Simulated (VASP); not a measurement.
# SiC: G0W0 in imaginary time on PBE

SiC, F-43m (no. 216), 2 atoms in the cell. PBE, GW; PAW potentials Si_GW, C_GW (PBE set).

GW scheme: G0W0 low-scaling; Iterations: 1; Orbital cutoff (eV): 450; Response cutoff (eV): 100; Empty bands, in units of the plane waves under the response cutoff: 1; Frequency points: 12.

## Input

INCAR.step1:
```
SYSTEM = SiC
ALGO = Normal ; EDIFF = 1E-8
ENCUT = 450 ; GGA = PE
ISMEAR = 0 ; LASPH = .TRUE.
LCHARG = .FALSE. ; LREAL = .FALSE.
LWAVE = .TRUE. ; NELM = 150
PREC = Accurate ; SIGMA = 0.05
```

INCAR.step2, as INCAR.step1 but for:
```
- ALGO = Normal
- NELM = 150
+ ALGO = Exact
+ ISTART = 1
+ LOPTICS = .TRUE.
+ NBANDS = 48
+ NELM = 1
```

INCAR.step3:
```
SYSTEM = SiC
ALGO = G0W0R ; ENCUT = 450
ENCUTGW = 100 ; GGA = PE
ISMEAR = 0 ; ISTART = 1
LASPH = .TRUE. ; LCHARG = .FALSE.
LFOCKSTD = .TRUE. ; LREAL = .FALSE.
LWAVE = .FALSE. ; MAXMEM = 1800
NBANDS = 48 ; NBANDSGW = 8
NOMEGA = 12 ; PREC = Accurate
PRECFOCK = Fast ; SIGMA = 0.05
```

KPOINTS:
```
k-points
0
Gamma
  2 2 2
```

POSCAR:
```
SiC
1.0
    0.0000000000      2.1790000000      2.1790000000
    2.1790000000      0.0000000000      2.1790000000
    2.1790000000      2.1790000000      0.0000000000
Si C
1 1
Direct
    0.0000000000      0.0000000000      0.0000000000
    0.7500000000      0.7500000000      0.7500000000
```

Commands (each step's output is kept before the next begins):
```
cat potpaw_PBE.64/Si_GW/POTCAR potpaw_PBE.64/C_GW/POTCAR > POTCAR
cp INCAR.step1 INCAR
mpirun -np 4 vasp_std > vasp.out
cp INCAR.step2 INCAR
mpirun -np 4 vasp_std > vasp.out
cp INCAR.step3 INCAR
mpirun -np 4 vasp_std > vasp.out
```

## Result

- Quasiparticle gap on the mesh (eV): 1.29
- Gap of the starting point on the mesh (eV): 0.93
- Quasiparticle gap at the zone centre (eV): 6.90
- Starting gap at the zone centre (eV): 6.15
- Correction of the gap between the band edges on the mesh (eV): 0.35
- Shift of the valence top (eV): -0.30
- Shift of the conduction bottom (eV): 0.05
- Z of the valence top at the zone centre: 0.79

Levels near the gap:

| k point | band | start (eV) | quasiparticle (eV) |
|---|---|---|---|
| 0 0 0 | 1 | -7.34 | -9.44 |
| 0 0 0 | 2 | 8.32 | 8.01 |
| 0 0 0 | 3 | 8.32 | 8.01 |
| 0 0 0 | 4 | 8.32 | 8.02 |
| 0 0 0 | 5 | 14.47 | 14.92 |
| 0 0 0 | 6 | 15.15 | 15.59 |
| 0 0 0 | 7 | 15.15 | 15.59 |
| 0 0 0 | 8 | 15.15 | 15.59 |
| 0.5 0.5 0 | 1 | -2.15 | -2.79 |
| 0.5 0.5 0 | 2 | 0.22 | -0.55 |
| 0.5 0.5 0 | 3 | 4.96 | 4.40 |
| 0.5 0.5 0 | 4 | 4.96 | 4.40 |
| 0.5 0.5 0 | 5 | 9.25 | 9.30 |
| 0.5 0.5 0 | 6 | 12.22 | 12.43 |
| 0.5 0.5 0 | 7 | 22.13 | 22.88 |
| 0.5 0.5 0 | 8 | 22.13 | 22.87 |

Limits: the mesh is coarse: neither the gap nor the screening is converged.

VASP 6.6.1 took 23 s on 4 cores (Intel Xeon 6975P-C (Granite Rapids)), a shared host.
